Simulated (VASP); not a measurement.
# A few sheets of TaSeS: what the settings do to the level below the vacuum, part 5 of 5

How far does the level below the vacuum of a few sheets of TaSeS depend on the numerical settings, and how far on the functional?

VASP 6.6.1, plane waves and PAW; the level of theory is named at each step.

So far, highest filled level below the vacuum (eV): step 2 (the base run, PBEsol) 5.19; step 12 (a lower cutoff, ENCUT 280, PBEsol) 5.19; step 13 (another smearing width, SIGMA 0.02, PBEsol) 5.21; step 14 (another smearing width, SIGMA 0.4, PBEsol) 5.16; step 15 (another level, functional LDA, disp none) 5.39.

### 17. Another level, functional RPBE, disp none

This step: RPBE; plane waves and PAW (S, Ta, Se) (VASP 6.6.1).

File INCAR:

```
SYSTEM = TaSeS
PREC = Normal
ENCUT = 350
EDIFF = 1E-06
NELM = 120
ISMEAR = 0
SIGMA = 0.05
LREAL = .FALSE.
ALGO = Normal
GGA = RP
NBANDS = 23
LORBIT = 11
LWAVE = .FALSE.
LCHARG = .FALSE.
KPAR = 4
IDIPOL = 3
LDIPOL = .TRUE.
DIPOL = 0.5 0.5 0.501
LVHAR = .TRUE.
LVACPOTAV = .TRUE.
```

File POSCAR:

```
TaSeS
1.0
    3.4333277680      0.0000000000      0.0000000000
   -1.7166638840      2.9733490670      0.0000000000
    0.0000000000      0.0000000000     24.6100817206
S Ta Se
2 2 2
Direct
    0.3333333330      0.6666666670      0.6952468470
    0.3333333330      0.6666666670      0.4351928550
    0.0000000000      0.0000000000      0.6341606840
    0.0000000000      0.0000000000      0.3741066920
    0.6666666670      0.3333333330      0.5648071450
    0.6666666670      0.3333333330      0.3047531530
```

File KPOINTS:

```
Automatic mesh
0
Gamma
9 9 1
0 0 0
```

Potentials, in the order of the species: S, Ta and Se (PBE family, release 64).

Run with:

```
$ mpirun -np 4 vasp_std
```

Log:

```text
[... set-up lines as in an earlier step ...]
 entering main loop
       N       E                     dE             d eps       ncg     rms          rms(c)
DAV:   1     0.190966714648E+03    0.19097E+03   -0.10308E+04   552   0.847E+02
DAV:   2    -0.229734624412E+02   -0.21394E+03   -0.20813E+03   852   0.188E+02
DAV:   3    -0.445127620058E+02   -0.21539E+02   -0.21265E+02   699   0.690E+01
DAV:   4    -0.450846582656E+02   -0.57190E+00   -0.56934E+00   738   0.128E+01
[...]
DAV:  31    -0.420962919122E+02   -0.30717E-05   -0.19944E-07   514   0.202E-03    0.276E-03
DAV:  32    -0.420962935227E+02   -0.16105E-05   -0.10163E-07   528   0.141E-03    0.207E-03
DAV:  33    -0.420962942735E+02   -0.75082E-06   -0.67933E-08   514   0.115E-03
 [... a notice as in an earlier step ...]

   1 F= -.42096294E+02 E0= -.42094149E+02  d E =-.429013E-02
```

Run time: 15 s. Hardware: 4 MPI ranks of Intel Xeon Platinum 8259CL at 2.50GHz (Skylake/Cascade Lake), shared host; peak memory 0.79 GiB.

From OUTCAR (step 17):

```text
  Total        1.1442472      1.1442472      0.4881780     -0.0000000      0.0000000      0.0000000
  in kB        7.2971997      7.2971997      3.1132543     -0.0000000      0.0000000      0.0000000
  external PRESSURE =       5.9025513 kB  Pullay stress =       0.0000000 kB

 POSITION                                       TOTAL-FORCE (eV/Angst)
 -----------------------------------------------------------------------------------
     -0.00000      1.98223     17.11008        -0.000000      0.000000     -0.035185
     -0.00000      1.98223     10.71013        -0.000000      0.000000     -0.178069
      0.00000      0.00000     15.60675         0.000000      0.000000      0.073140
      0.00000      0.00000      9.20680         0.000000      0.000000      0.064251
      1.71666      0.99112     13.89995         0.000000     -0.000000      0.123913
      1.71666      0.99112      7.50000         0.000000     -0.000000     -0.048051
 -----------------------------------------------------------------------------------
    total drift:                               -0.000007     -0.000026      0.000115

  FREE ENERGIE OF THE ION-ELECTRON SYSTEM (eV)
  ---------------------------------------------------
  free  energy   TOTEN  =       -42.0962942735 eV

  energy  without entropy=      -42.0920041469  energy(sigma->0) =      -42.09414921

[... 2 parts as in an earlier step ...]

[... 1 further part left out ...]
[key lines of the parts left out:]
E-fermi :   0.0943
```

Against the base run its depth below the vacuum changes by -0.13 eV.

### 18. Another level, functional optB88-vdW, disp nonlocal

This step: optB88-vdW; plane waves and PAW (S, Ta, Se) (VASP 6.6.1).

Changes to INCAR since step 17:

```diff
@@ -9,3 +9,8 @@
 ALGO = Normal
-GGA = RP
+GGA = BO
+AGGAC = 0
+LUSE_VDW = .TRUE.
+PARAM1 = 0.1833333333
+PARAM2 = 0.22
+LASPH = .TRUE.
 NBANDS = 23
```

POSCAR is that of step 17.

KPOINTS is that of step 17.

Run with:

```
$ mpirun -np 4 vasp_std
```

Log:

```text
[banner, memory and clock lines left out]
running    4 mpi-ranks, on    1 nodes
[...]
|                                                                             |
|               ----> ADVICE to this user running VASP <----                  |
|                                                                             |
|     You have switched on vdW-DFT.                                           |
|     This routine was written and supplied by Jiri Klimes. We recommend      |
|     that you carefully read and cite the following publications:            |
|       J. Klimes, D.R. Bowler, A. Michelides                                 |
|          J. Phys.: Cond Matt. 22 022201 (2010)                              |
|       J. Klimes, D.R. Bowler, A. Michelides                                 |
|          Phys. Rev. B. 83, 195131 (2011)                                    |
|     and references therein.                                                 |
|                                                                             |

 [... a notice as in an earlier step ...]

 LDA part: xc-table for (Slater+PW92), standard interpolation
 POSCAR, INCAR and KPOINTS ok, starting setup
[...]
entering main loop
       N       E                     dE             d eps       ncg     rms          rms(c)
DAV:   1     0.197702892567E+03    0.19770E+03   -0.10249E+04   552   0.847E+02
DAV:   2    -0.132094148524E+02   -0.21091E+03   -0.20467E+03   860   0.185E+02
DAV:   3    -0.355058068235E+02   -0.22296E+02   -0.22004E+02   692   0.697E+01
DAV:   4    -0.360895647767E+02   -0.58376E+00   -0.58074E+00   745   0.128E+01
[...]
DAV:  30    -0.329316642647E+02    0.12819E-04   -0.15386E-05   666   0.172E-02    0.831E-04
DAV:  31    -0.329316621164E+02    0.21484E-05   -0.92997E-06   542   0.145E-02    0.679E-04
DAV:  32    -0.329316614596E+02    0.65680E-06   -0.27845E-06   492   0.102E-02
 [... a notice as in an earlier step ...]

   1 F= -.32931661E+02 E0= -.32929479E+02  d E =-.436565E-02
```

Elapsed: 1.8 min, on 4 MPI ranks; peak memory 1.6 GiB; 6.9 min of CPU time.

OUTCAR, selected parts (step 18):

```text
  Total       -0.1153457     -0.1153457     -0.9695388     -0.0000000      0.0000000      0.0000000
  in kB       -0.7355935     -0.7355935     -6.1830329     -0.0000000      0.0000000      0.0000000
  external PRESSURE =      -2.5514066 kB  Pullay stress =       0.0000000 kB

 POSITION                                       TOTAL-FORCE (eV/Angst)
 -----------------------------------------------------------------------------------
     -0.00000      1.98223     17.11008        -0.000000      0.000000     -0.123537
     -0.00000      1.98223     10.71013         0.000000      0.000000     -0.053556
      0.00000      0.00000     15.60675        -0.000000     -0.000000      0.045511
      0.00000      0.00000      9.20680         0.000000     -0.000000      0.093034
      1.71666      0.99112     13.89995        -0.000000      0.000000     -0.005771
      1.71666      0.99112      7.50000         0.000000      0.000000      0.044319
 -----------------------------------------------------------------------------------
    total drift:                               -0.000137      0.000070     -0.000879

  FREE ENERGIE OF THE ION-ELECTRON SYSTEM (eV)
  ---------------------------------------------------
  free  energy   TOTEN  =       -32.9316614596 eV

  energy  without entropy=      -32.9272958137  energy(sigma->0) =      -32.92947864

[... 2 parts as in an earlier step ...]

[... 1 further part left out ...]
[key lines of the parts left out:]
E-fermi :  -0.1862
```

Against the base run its depth below the vacuum changes by +0.19 eV.

### 19. Another level, functional r2SCAN, disp none

This step: r2SCAN; plane waves and PAW (S, Ta, Se) (VASP 6.6.1).

Changes to INCAR since step 18:

```diff
@@ -9,7 +9,3 @@
 ALGO = Normal
-GGA = BO
-AGGAC = 0
-LUSE_VDW = .TRUE.
-PARAM1 = 0.1833333333
-PARAM2 = 0.22
+METAGGA = R2SCAN
 LASPH = .TRUE.
```

POSCAR is that of step 18.

KPOINTS is that of step 18.

Run with:

```
$ mpirun -np 4 vasp_std
```

Log:

```text
[banner, memory and clock lines left out]
running    4 mpi-ranks, on    1 nodes
[...]
[... a notice as in an earlier step ...]

 LDA part: xc-table for (None), standard interpolation
 POSCAR, INCAR and KPOINTS ok, starting setup
[...]
entering main loop
       N       E                     dE             d eps       ncg     rms          rms(c)
DAV:   1     0.863661882477E+02    0.86366E+02   -0.10513E+04   552   0.860E+02
DAV:   2    -0.132119709279E+03   -0.21849E+03   -0.21324E+03   859   0.192E+02
DAV:   3    -0.153777226318E+03   -0.21658E+02   -0.21423E+02   706   0.703E+01
DAV:   4    -0.154321710843E+03   -0.54448E+00   -0.54230E+00   737   0.126E+01
[...]
DAV:  25    -0.147916588480E+03   -0.63199E-05   -0.73061E-07   552   0.571E-03    0.407E-04
DAV:  26    -0.147916590763E+03   -0.22832E-05   -0.33487E-07   522   0.460E-03    0.244E-04
DAV:  27    -0.147916591656E+03   -0.89257E-06   -0.18089E-07   528   0.360E-03
 [... a notice as in an earlier step ...]

   1 F= -.14791659E+03 E0= -.14791456E+03  d E =-.406323E-02
```

The job ended after 40 s (4 MPI ranks; peak memory 0.82 GiB).

Parts of OUTCAR (step 19):

```text
  Total       -1.4257570     -1.4257570     -3.4720917      0.0000000      0.0000000      0.0000000
  in kB       -9.0924697     -9.0924697    -22.1425456      0.0000000      0.0000000      0.0000000
  external PRESSURE =     -13.4424950 kB  Pullay stress =       0.0000000 kB

 POSITION                                       TOTAL-FORCE (eV/Angst)
 -----------------------------------------------------------------------------------
     -0.00000      1.98223     17.11008        -0.000000      0.000000     -0.515270
     -0.00000      1.98223     10.71013         0.000000      0.000000     -0.516428
      0.00000      0.00000     15.60675        -0.000000      0.000000     -0.035287
      0.00000      0.00000      9.20680        -0.000000     -0.000000     -0.022776
      1.71666      0.99112     13.89995        -0.000000      0.000000      0.555394
      1.71666      0.99112      7.50000        -0.000000     -0.000000      0.534367
 -----------------------------------------------------------------------------------
    total drift:                               -0.000008     -0.000028      0.000495

  FREE ENERGIE OF THE ION-ELECTRON SYSTEM (eV)
  ---------------------------------------------------
  free  energy   TOTEN  =      -147.9165916559 eV

  energy  without entropy=     -147.9125284216  energy(sigma->0) =     -147.91456004

[... 2 parts as in an earlier step ...]

[... 1 further part left out ...]
[key lines of the parts left out:]
E-fermi :  -0.0881
```

Against the base run its depth below the vacuum changes by +0.04 eV.

### 20. Comparing the runs

Times are for 4 MPI ranks of Intel Xeon Platinum 8259CL at 2.50GHz (Skylake/Cascade Lake), shared host. The series side by side:

| no. | functional | highest filled level below the vacuum (eV) | time | memory (GiB) |
| --- | --- | --- | --- | --- |
| 1 | LDA | 5.390 | 12 s | 0.7 |
| 2 | PBE | 5.146 | 14 s | 0.79 |
| 3 | RPBE | 5.057 | 15 s | 0.79 |
| 4 | optB88-vdW | 5.382 | 1.8 min | 1.6 |
| 5 | r2SCAN | 5.233 | 40 s | 0.82 |

### 21. With spin orbit coupling

This step: PBEsol, spin-orbit coupling; plane waves and PAW (S, Ta, Se) (VASP 6.6.1).

For heavy elements spin-orbit coupling shifts the highest filled levels.

Changes to INCAR since step 19:

```diff
@@ -9,5 +9,10 @@
 ALGO = Normal
-METAGGA = R2SCAN
+GGA = PS
+LNONCOLLINEAR = .TRUE.
+MAGMOM = 0 0 0 0 0 0 0 0 0 0 0 0 0 0 0 0 0 0
+NBANDS = 46
+GGA_COMPAT = .FALSE.
 LASPH = .TRUE.
-NBANDS = 23
+LSORBIT = .TRUE.
+LMAXMIX = 4
 LORBIT = 11
```

POSCAR is that of step 19.

KPOINTS is that of step 19.

Run with:

```
$ mpirun -np 4 vasp_ncl
```

Log:

```text
[... set-up lines as in an earlier step ...]
 entering main loop
       N       E                     dE             d eps       ncg     rms          rms(c)
DAV:   1     0.187109791164E+03    0.18711E+03   -0.10275E+04  1756   0.852E+02
DAV:   2    -0.248073924488E+02   -0.21192E+03   -0.20534E+03  2470   0.195E+02
DAV:   3    -0.494466720416E+02   -0.24639E+02   -0.24186E+02  2130   0.734E+01
DAV:   4    -0.502845007227E+02   -0.83783E+00   -0.83040E+00  2308   0.150E+01
[...]
DAV:  29    -0.474542791363E+02   -0.39400E-05   -0.18092E-07  1392   0.157E-03    0.146E-03
DAV:  30    -0.474542817537E+02   -0.26174E-05   -0.15333E-07  1312   0.192E-03    0.691E-04
DAV:  31    -0.474542824649E+02   -0.71118E-06   -0.62605E-08  1216   0.112E-03
 [... a notice as in an earlier step ...]

   1 F= -.47454282E+02 E0= -.47452083E+02  d E =-.439837E-02  mag=    -0.0000    -0.0000    -0.0000
```

It took 92 s on 4 MPI ranks; peak memory 1.9 GiB.

From OUTCAR (step 21):

```text
  Total       -3.9263714     -3.9263714     -3.5212636      0.0000000      0.0000000     -0.0000000
  in kB      -25.0396201    -25.0396201    -22.4561296      0.0000000      0.0000000     -0.0000000
  external PRESSURE =     -24.1784566 kB  Pullay stress =       0.0000000 kB

 POSITION                                       TOTAL-FORCE (eV/Angst)
 -----------------------------------------------------------------------------------
     -0.00000      1.98223     17.11008         0.000000     -0.000000     -0.533225
     -0.00000      1.98223     10.71013        -0.000000     -0.000000     -0.473629
      0.00000      0.00000     15.60675         0.000000     -0.000000      0.044292
      0.00000      0.00000      9.20680         0.000000     -0.000000      0.055746
      1.71666      0.99112     13.89995        -0.000000     -0.000000      0.431397
      1.71666      0.99112      7.50000         0.000000      0.000000      0.475419
 -----------------------------------------------------------------------------------
    total drift:                                0.000007     -0.000004     -0.000047

  FREE ENERGIE OF THE ION-ELECTRON SYSTEM (eV)
  ---------------------------------------------------
  free  energy   TOTEN  =       -47.4542824649 eV

  energy  without entropy=      -47.4498840965  energy(sigma->0) =      -47.45208328

 magnetization (x)
# of ion       s       p       d       tot
------------------------------------------
    1       -0.000   0.000   0.000  -0.000
    2        0.000   0.000   0.000   0.000
    3       -0.000   0.000   0.000   0.000
    4        0.000  -0.000   0.000  -0.000
    5        0.000   0.000   0.000   0.000
    6        0.000   0.000   0.000   0.000
--------------------------------------------------
tot         -0.000  -0.000   0.000   0.000

 magnetization (y)
# of ion       s       p       d       tot
------------------------------------------
    1        0.000   0.000   0.000   0.000
    2        0.000   0.000   0.000   0.000
    3        0.000   0.000   0.000   0.000
    4        0.000   0.000   0.000   0.000
    5       -0.000   0.000  -0.000   0.000
    6       -0.000   0.000  -0.000  -0.000
--------------------------------------------------
tot         -0.000   0.000  -0.000   0.000

 magnetization (z)
# of ion       s       p       d       tot
------------------------------------------
    1       -0.000  -0.000   0.000  -0.000
    2        0.000   0.000   0.000   0.000
    3        0.000   0.000  -0.000  -0.000
    4        0.000  -0.000  -0.000  -0.000
    5        0.000   0.000   0.000   0.000
    6        0.000  -0.000   0.000  -0.000
--------------------------------------------------
tot          0.000  -0.000  -0.000  -0.000

[... 1 part as in an earlier step ...]

[... 2 further parts left out ...]
[key lines of the parts left out:]
E-fermi :  -0.0876
```

LASPH is switched on together with spin-orbit coupling, so the change from the scalar run holds both.

This step gave:

```yaml
electronic_cycles: 31
free_energy_toten: -47.45 eV
energy_at_zero_smearing: -47.45 eV
fermi_energy: -0.0876 eV
dipole_moment: 0, 0, 0.02081 e·Å
vacuum_levels: 5.096, 4.727 eV
work_functions_of_the_upper_and_lower_face: 5.184, 4.815 eV
highest_filled_level_below_the_vacuum: 5.184 eV
```

Against the base run its depth below the vacuum changes by -0.01 eV.

### 22. The ladder

Times are for 4 MPI ranks of Intel Xeon Platinum 8259CL at 2.50GHz (Skylake/Cascade Lake), shared host. Results by setting:

| no. | run | electronic cycles | bands | irreducible k-points | free energy (TOTEN) (eV) | eigenvalues first band | time | memory (GiB) |
| --- | --- | --- | --- | --- | --- | --- | --- | --- |
| 1 | base run | 29 | 23 | 12 | -47.15 | 5 | 13 s | 0.77 |
| 2 | series over the cutoff | 26 | 23 | 12 | -47.06 | 5 | 6.2 s | 0.56 |
| 3 | series over the cutoff | 29 | 23 | 12 | -47.13 | 5 | 10 s | 0.67 |
| 4 | series over the smearing | 28 | 23 | 12 | -47.15 | 5 | 13 s | 0.79 |
| 5 | series over the smearing | 28 | 23 | 12 | -47.29 | 5 | 13 s | 0.78 |
| 6 | with spin orbit coupling | 31 | 46 | 19 | -47.45 | 21 | 92 s | 1.9 |

### 23. All runs together

This step: slab, study of settings, base PBEsol; plane waves and PAW (VASP 6.6.1).

This step runs nothing: it gathers the runs above.

Numbers from this step:

```yaml
highest_filled_level_below_the_vacuum: 5.191 eV
```

Energies of other functionals are not comparable and are left out. All runs:

| change from the base run | level below the vacuum (eV) | shift (eV) | energy change (meV/atom) | core seconds |
| --- | --- | --- | --- | --- |
| base | 5.191 | 0 | 0 | 52.8 |
| mesh 3 x 3 | 5.61 | 0.42 | 14.4 | 21.6 |
| mesh 6 x 6 | 5.066 | -0.125 | 12.1 | 40.8 |
| mesh 12 x 12 | 5.109 | -0.081 | -2.7 | 68 |
| vacuum 5 A | - | - | 0.9 | 27.2 |
| vacuum 8 A | 5.164 | -0.027 | 0.1 | 29.6 |
| vacuum 24 A | 5.193 | 0.002 | 0 | 60.8 |
| cutoff 210 eV | 5.171 | -0.019 | 15.2 | 24.8 |
| cutoff 280 eV | 5.189 | -0.002 | 3.2 | 40.8 |
| smearing 0.02 eV | 5.214 | 0.024 | 0.2 | 52 |
| smearing 0.4 eV | 5.157 | -0.033 | -2 | 50.4 |
| LDA | 5.39 | 0.2 | - | 47.2 |
| PBE | 5.146 | -0.045 | - | 57.6 |
| RPBE | 5.057 | -0.134 | - | 60 |
| optB88-vdW | 5.382 | 0.192 | - | 420 |
| r2SCAN | 5.233 | 0.043 | - | 160 |
| spin-orbit coupling | 5.184 | -0.007 | - | 368 |

### 24. What came out

| Item | Value |
| --- | --- |
| highest filled level below the vacuum | 5.19 eV |

**Reading.** The base run puts the highest filled level 5.19 eV below the vacuum at the upper face. Among the meshes tried the largest shift is 0.42 eV (mesh 3 x 3, at 0.41 times the cost). Among the vacuum widths the largest shift is -0.03 eV (vacuum 8 A, at 0.56 times the cost). Among the lower cutoffs the largest shift is -0.02 eV (cutoff 210 eV, at 0.47 times the cost). Among the smearing widths the largest shift is -0.03 eV (smearing 0.4 eV, at 0.95 times the cost). With vacuum 5 A the program printed no vacuum level, so no level is given there, and the line on vacuum widths holds for the others alone. The densest mesh still moves the level by -0.08 eV, so the base mesh is converged no better than that. The functionals span 0.33 eV, from RPBE to LDA. The program warns that it found no field-free region at its default tolerance, also in runs whose level could not be checked against a flat part of the potential; that adds doubt to those levels. The thickness of the slab was not varied, and the small cell can't reconstruct. The run with spin-orbit coupling also switches on LASPH, which the base run lacks. Costs come from a shared host, and the base run also writes a finer density of states, so small ratios mean little. All runs hold the atoms as cut and share one family of PAW data sets, so relaxation and each functional's own lattice are left out. LASPH is on in the runs with optB88-vdW and r2SCAN and off in those with LDA, PBE, PBEsol and RPBE, so these rows differ in more than the functional.

[Lines on the potential files, build, host, timing and source positions are cut from VASP's logs without a mark.]

[Logs are printed without paths, hosts, clocks, repeated set-up lines and the standing remarks that a program may print on its own settings, such as how far it seeks lower states.]

[Hosts, paths, dates, database ids (printed as entryN), source tags and the programs' standing remarks are cut or masked in the printed files.]

[In band tables of VASP the shares of atoms and orbitals are scaled to a sum of 1 inside the atoms' spheres.]

[Runs that stopped without an error message from VASP are left out.]
